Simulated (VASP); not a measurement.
# TiO2 in VASP: further runs, part 2 of 2

VASP 6.6.1. The steps go on from the part before.

## Step 4: Single point, PBE+D3(BJ)

Input file INCAR:

```
ALGO     = Normal         # electronic algorithm
EDIFF    = 1E-6           # SCF threshold, eV
ENCUT    = 520            # plane-wave cutoff, eV
GGA      = PE             # functional
ISIF     = 2              # what is computed and relaxed
ISMEAR   = -1             # smearing method
IVDW     = 12             # dispersion correction
LASPH    = T              # aspherical terms in the spheres
LCHARG   = T              # write CHGCAR
LELF     = T              # ELF
LREAL    = Auto         
LVHAR    = T            
LWAVE    = F              # write WAVECAR
NBANDS   = 114            # bands
NELM     = 100            # most SCF steps
PREC     = Accurate       # precision mode
SIGMA    = 0.02           # smearing width, eV
```

Input file KPOINTS:

```
k-points
0
Gamma
  2 1 1
```

Input file POSCAR:

```
TiO2
1.0
    5.3699100000      0.0000000000      0.0000000000
   -2.6849550000      9.9481770000      0.0000000000
    0.0000000000      0.0000000000     17.0615330000
Ti O
8 16
Direct
    0.0000000000      0.0000000000      0.0586113803
    0.6246532481      0.8142898945      0.1591357588
    0.2682099444      0.5364198888      0.1343783117
    0.3841091622      0.2682099444      0.0964919155
    0.5293145276      0.0813314842      0.2530311901
    0.1139325145      0.8735369304      0.2962043329
    0.7818724803      0.5985518754      0.2838666373
    0.9636694790      0.3425451718      0.2615532848
    0.9036753031      0.8073338462      0.0900974139
    0.4986040802      0.5917265043      0.2088440705
    0.7486533395      0.9972982990      0.1407728133
    0.3645441773      0.7290883546      0.1028864171
    0.1206489808      0.3037943535      0.1476186225
    0.2877799554      0.0755515307      0.1279838101
    0.4804433951      0.4608784102      0.0650058819
    0.5818515707      0.2625707202      0.1781727351
    0.3882858951      0.8897208001      0.2284847440
    0.0505258458      0.7121606300      0.3464167024
    0.2940291003      0.0457772313      0.3298824320
    0.8048554013      0.8073137420      0.2527498555
    0.7932922159      0.4551688214      0.3407607042
    0.8169880159      0.1442676382      0.2958116366
   -0.0130387298      0.5260360768      0.2064410039
    0.2350680627      0.3330761003      0.3011863002
```

Potentials or basis: VASP PAW PBE potentials, release 64 (Ti_sv, O).

On the command line:

```
$ cat potpaw_PBE.64/Ti_sv/POTCAR potpaw_PBE.64/O/POTCAR > POTCAR
$ mpirun -np 1 vasp_std > vasp.out
```

OUTCAR:

```text
EDIFF = 1E-6
   ENCUT = 520
   GGA = PE
   ISIF = 2
   ISMEAR = -1
   IVDW = 12
   LASPH = T
   LREAL = Auto
   NELM = 100
   PREC = Accurate
 IVDW          = 12

 ion  position               nearest neighbor table
   1  0.000  0.000  0.059-  11 1.94  14 1.94   9 1.99
   2  0.625  0.814  0.159-  12 1.73  11 1.86  20 1.88   9 1.92  17 2.03  10 2.37
   3  0.268  0.536  0.134-  10 1.76  23 1.93  15 1.94  12 1.99  13 2.33
   4  0.384  0.268  0.096-  16 1.76  13 1.78  14 1.99  15 1.99
   5  0.529  0.081  0.253-  22 1.68  19 1.79  17 1.97  16 2.22   6 2.76
   6  0.114  0.874  0.296-  20 1.78  18 1.82  17 1.85  19 1.88   5 2.76
   7  0.782  0.599  0.284-  21 1.78  18 1.93  10 1.98  23 1.99  20 2.19
   8  0.964  0.343  0.262-  24 1.63  22 2.07  23 2.09  21 2.14  13 2.20
   9  0.904  0.807  0.090-   2 1.92   1 1.99
  10  0.499  0.592  0.209-   3 1.76   7 1.98   2 2.37
  11  0.749  0.997  0.141-   2 1.86   1 1.94
  12  0.365  0.729  0.103-   2 1.73   3 1.99
  13  0.121  0.304  0.148-   4 1.78   8 2.20   3 2.33
  14  0.288  0.076  0.128-   1 1.94   4 1.99
  15  0.480  0.461  0.065-   3 1.94   4 1.99
  16  0.582  0.263  0.178-   4 1.76   5 2.22
  17  0.388  0.890  0.228-   6 1.85   5 1.97   2 2.03
  18  0.051  0.712  0.346-   6 1.82   7 1.93
  19  0.294  0.046  0.330-   5 1.79   6 1.88
  20  0.805  0.807  0.253-   6 1.78   2 1.88   7 2.19
  21  0.793  0.455  0.341-   7 1.78   8 2.14
  22  0.817  0.144  0.296-   5 1.68   8 2.07
  23  0.987  0.526  0.206-   3 1.93   7 1.99   8 2.09
  24  0.235  0.333  0.301-   8 1.63

  LATTYP: Found a base centered orthorhombic cell.
 ALAT       =     5.3699100000
 B/A-ratio  =     3.7051559523
 C/A-ratio  =     3.1772474771

  Lattice vectors:

 A1 = (   2.6849550000,  -9.9481770000,   0.0000000000)
 A2 = (   2.6849550000,   9.9481770000,   0.0000000000)
 A3 = (   0.0000000000,   0.0000000000,  17.0615330000)

Analysis of symmetry for initial positions (statically):
=====================================================================
 Subroutine PRICEL returns:
 Original cell was already a primitive cell.
[... 196 lines left out ...]
 non-spin polarized calculation
  energy-cutoff  :      520.00
  volume of cell :      911.44
 maximum number of plane-waves:     24578
 NGX is ok and might be reduce to    40
   NGX = 19   NGY = 39   NGZ = 63

 number of electron     192.0000001 magnetization

 Free energy of the ion-electron system (eV)
  ---------------------------------------------------
  ext. energy  EPLUGINS =         0.00000000
  ---------------------------------------------------
  free energy    TOTEN  =      -200.53113376 eV

  energy without entropy =     -200.52875509  energy(sigma->0) =     -200.52994442

 E-fermi :  -2.6557     XC(G=0):  -4.1323

 val. band max:       -2.7470545189   @ k =   0.5000  -0.0000   0.0000
 cond. band min:      -2.5649106552   @ k =   0.0000   0.0000   0.0000
 fundamental gap:      0.1821438637
 Fermi energy:        -2.6556521138

 k-point     1 :       0.0000    0.0000    0.0000
  band No.  band energies     occupation
      1     -61.0442      2.00000
      2     -59.4887      2.00000
      3     -59.3707      2.00000
      4     -59.1768      2.00000
      5     -59.0914      2.00000
      6     -59.0635      2.00000
[... 100 lines left out ...]
    107       0.2196      0.00000
    108       0.3536      0.00000

 k-point     2 :       0.5000   -0.0000    0.0000
  band No.  band energies     occupation
      1     -61.0442      2.00000
      2     -59.4887      2.00000
      3     -59.3707      2.00000
      4     -59.1767      2.00000
      5     -59.0915      2.00000
      6     -59.0635      2.00000
[... 100 lines left out ...]
    107       0.2801      0.00000
    108       0.3680      0.00000
 [bands above 108 left out]

------------------------ aborting loop because EDIFF is reached ----------------------------------------

 Edisp (eV)   -3.07535

 E8    (eV) :    -1.2664

  FORCE on cell =-STRESS in cart. coord.  units (eV):
  Direction    XX          YY          ZZ          XY          YZ          ZX
  --------------------------------------------------------------------------------------
  -------------------------------------------------------------------------------------
  Total       2.09808   -13.91786   -12.00662     8.13249     3.79850     6.80897
  in kB       3.68812   -24.46552   -21.10585    14.29571     6.67720    11.96915
  external pressure =      -13.96 kB  Pullay stress =        0.00 kB

 VOLUME and BASIS-vectors are now :
 -----------------------------------------------------------------------------
  energy-cutoff  :      520.00
  volume of cell :      911.44
      direct lattice vectors                 reciprocal lattice vectors
     5.369910000  0.000000000  0.000000000     0.186222860  0.050260465  0.000000000
    -2.684955000  9.948177000  0.000000000     0.000000000  0.100520930  0.000000000
     0.000000000  0.000000000 17.061533000     0.000000000  0.000000000  0.058611380

 POSITION                                       TOTAL-FORCE (eV/Angst)
 -----------------------------------------------------------------------------------
      0.00000      0.00000      1.00000        -0.155133     -4.065924      7.748854
      1.16800      8.10070      2.71510        -0.085130     -1.028962      0.541658
      0.00000      5.33640      2.29270         1.376039      0.847443     -0.126250
      1.34250      2.66820      1.64630         0.346835      3.475199      3.445768
      2.62400      0.80910      4.31710        -1.390273      1.183708     -2.343797
     -1.73360      8.69010      5.05370         0.965123     -0.880458      1.196637
[... 16 lines left out ...]
      3.88751      5.23310      3.52220        -0.380653      0.142709     -0.238240
      0.36800      3.31350      5.13870         0.311309      0.841730      0.043351
 -----------------------------------------------------------------------------------
    total drift:                               -0.008417      0.016453     -0.029147

  FREE ENERGIE OF THE ION-ELECTRON SYSTEM (eV)
  ---------------------------------------------------
  free  energy   TOTEN  =      -203.6064802522 eV

  energy  without entropy=     -203.6041015807  energy(sigma->0) =     -203.60529092
```

Wall time 14 min (1 thread of Intel Xeon Platinum 8259CL at 2.50GHz (Skylake/Cascade Lake), shared host); peak memory 0.82 GiB.

What came out:

- Free energy: -203.6065 eV
- Largest force: 8.752 eV/Å
- Band gap on the k mesh: 0.18 eV (least direct gap 0.25 eV)
- Dispersion energy per atom: -0.128 eV

Forces in eV/Å, atoms in the order of the input:
```
Ti  -0.155 -4.066  7.749
Ti  -0.085 -1.029  0.542
Ti   1.376  0.847 -0.126
Ti   0.347  3.475  3.446
Ti  -1.390  1.184 -2.344
Ti   0.965 -0.880  1.197
Ti   2.492 -2.183  0.439
Ti  -0.684 -0.132  0.799
O    0.494  3.631 -2.310
O    0.515 -0.003  0.367
O    1.442  2.446 -3.187
O   -1.333 -2.084 -1.411
O   -0.700  0.563 -0.397
O   -2.771 -2.332 -4.338
O   -0.789 -1.531  0.122
O    0.838  0.114  0.439
O   -0.224 -0.232  0.327
O    0.380  0.780 -0.088
O   -0.539 -0.324  0.245
O   -0.379  0.061  0.027
O   -0.383  0.222 -1.519
O    0.653  0.489  0.216
O   -0.381  0.143 -0.238
O    0.311  0.842  0.043
```

Caveat: the k points lie up to 0.63 Å⁻¹ apart.

## Step 5: Single point, PBE+D3(BJ)

Input file INCAR:

```
SYSTEM = TiO2
PREC = Accurate
ENCUT = 520
EDIFF = 1E-6
ISMEAR = -1
SIGMA = 0.02
LREAL = Auto
LASPH = .TRUE.
NELM = 80
ALGO = Normal
ISIF = 2
LWAVE = .FALSE.
LCHARG = .FALSE.
GGA = PE
IVDW = 12
NBANDS = 114
```

Input file KPOINTS:

```
regular mesh
0
G
  2 1 1
  0 0 0
```

Input file POSCAR:

```
TiO2
1.0
    5.3699100000      0.0000000000      0.0000000000
   -2.6849550000      9.9481770000      0.0000000000
    0.0000000000      0.0000000000     17.0615330000
Ti O
8 16
Direct
    0.0000000000      0.0000000000      0.0586113803
    0.6291121538      0.7982165979      0.1634905843
    0.2682099444      0.5364198888      0.1343783117
    0.3841091622      0.2682099444      0.0964919155
    0.5001661313      0.0834826320      0.2161822153
    0.1302294821      0.8685510923      0.2889247994
    0.8557950095      0.5868411871      0.2815807935
    0.8981379385      0.3182995236      0.2690731249
    0.9036753031      0.8073338462      0.0900974139
    0.4962507950      0.5698129416      0.2077070097
    0.7486533395      0.9972982990      0.1407728133
    0.3645441773      0.7290883546      0.1028864171
    0.0708394461      0.2892791312      0.1041055338
    0.2877799554      0.0755515307      0.1279838101
    0.4804433951      0.4608784102      0.0650058819
    0.6150641082      0.2850472001      0.1769712018
    0.3977904951      0.8851169415      0.2250090892
    0.0927307348      0.7060288533      0.3493648548
    0.2342317760      0.0640619884      0.2840893606
    0.8205451035      0.7709452697      0.2527264109
    0.7847264019      0.4415381833      0.3368220195
    0.7531066030      0.1304359583      0.2894229962
   -0.0241341302      0.5253726386      0.1958909554
    0.2036222603      0.3616944089      0.2722440006
```

On the command line:

```
$ cat potpaw_PBE.64/Ti_sv/POTCAR potpaw_PBE.64/O/POTCAR > POTCAR
$ mpirun -np 1 vasp_std > vasp.out
```

Wall time 22 min (1 thread of Intel Xeon 8259CL, shared host); peak memory 0.83 GiB.

The run converged. Its results:

- Free energy: -203.2686 eV
- Largest force: 8.390 eV/Å
- Band gap on the k mesh: 0.15 eV (least direct gap 0.20 eV)
- Dispersion energy per atom: -0.131 eV

Forces on the atoms (eV/Å):
```
Ti  -1.335 -3.597  7.461
Ti  -0.316  0.008 -0.542
Ti   1.988  0.498 -0.973
Ti   0.154  4.571  0.441
Ti   1.660  0.781  3.262
Ti   0.104 -0.184  2.119
Ti  -1.200  0.812  0.354
Ti  -3.481 -0.495 -0.304
O    0.510  3.596 -2.180
O    0.599  1.317  0.319
O    1.588  0.694 -2.905
O   -0.342 -1.811 -0.598
O    0.277 -0.953  0.077
O   -2.666 -1.472 -5.494
O   -0.341 -1.742  0.220
O   -0.508 -1.362  0.289
O    0.590 -1.024 -0.212
O    0.486  1.589 -1.060
O   -0.444 -1.585  0.421
O   -0.485  1.259 -0.456
O   -0.115 -1.055  0.420
O   -0.074  0.477 -0.681
O   -0.036 -0.446 -0.197
O    3.387  0.125  0.221
```

Levels at points of the mesh, in eV from the valence-band top:
```csv
k point,band 94,band 95,band 96,band 97,band 98,band 99
"(0.00, 0.00, 0.00)",-0.36,-0.20,-0.05,0.15,0.59,0.65
"(0.50, 0.00, 0.00)",-0.45,-0.23,0.00,0.28,0.49,0.77
```

Caveat: the k points lie up to 0.63 Å⁻¹ apart.

## Step 6: Summary

| cell | gap on the mesh (eV) | largest force (eV/Å) |
| --- | --- | --- |
| as given, atomic positions A | 0.22 | 9.41 |
| as given, atomic positions B | 0.31 | 9.77 |
| as given, atomic positions C | 0.18 | 8.75 |
| as given, atomic positions D | 0.15 | 8.39 |

Alike in all rows: task single point; level PBE+D3(BJ); potentials or basis VASP PAW PBE potentials, release 64 (Ti_sv, O); no spin polarisation; k mesh 2 × 1 × 1; cutoff (eV) 520; smearing fermi-dirac 0.02 eV.

Caveats: all runs use coarse meshes.

Absolute energies hang on the potentials; compare differences alone.
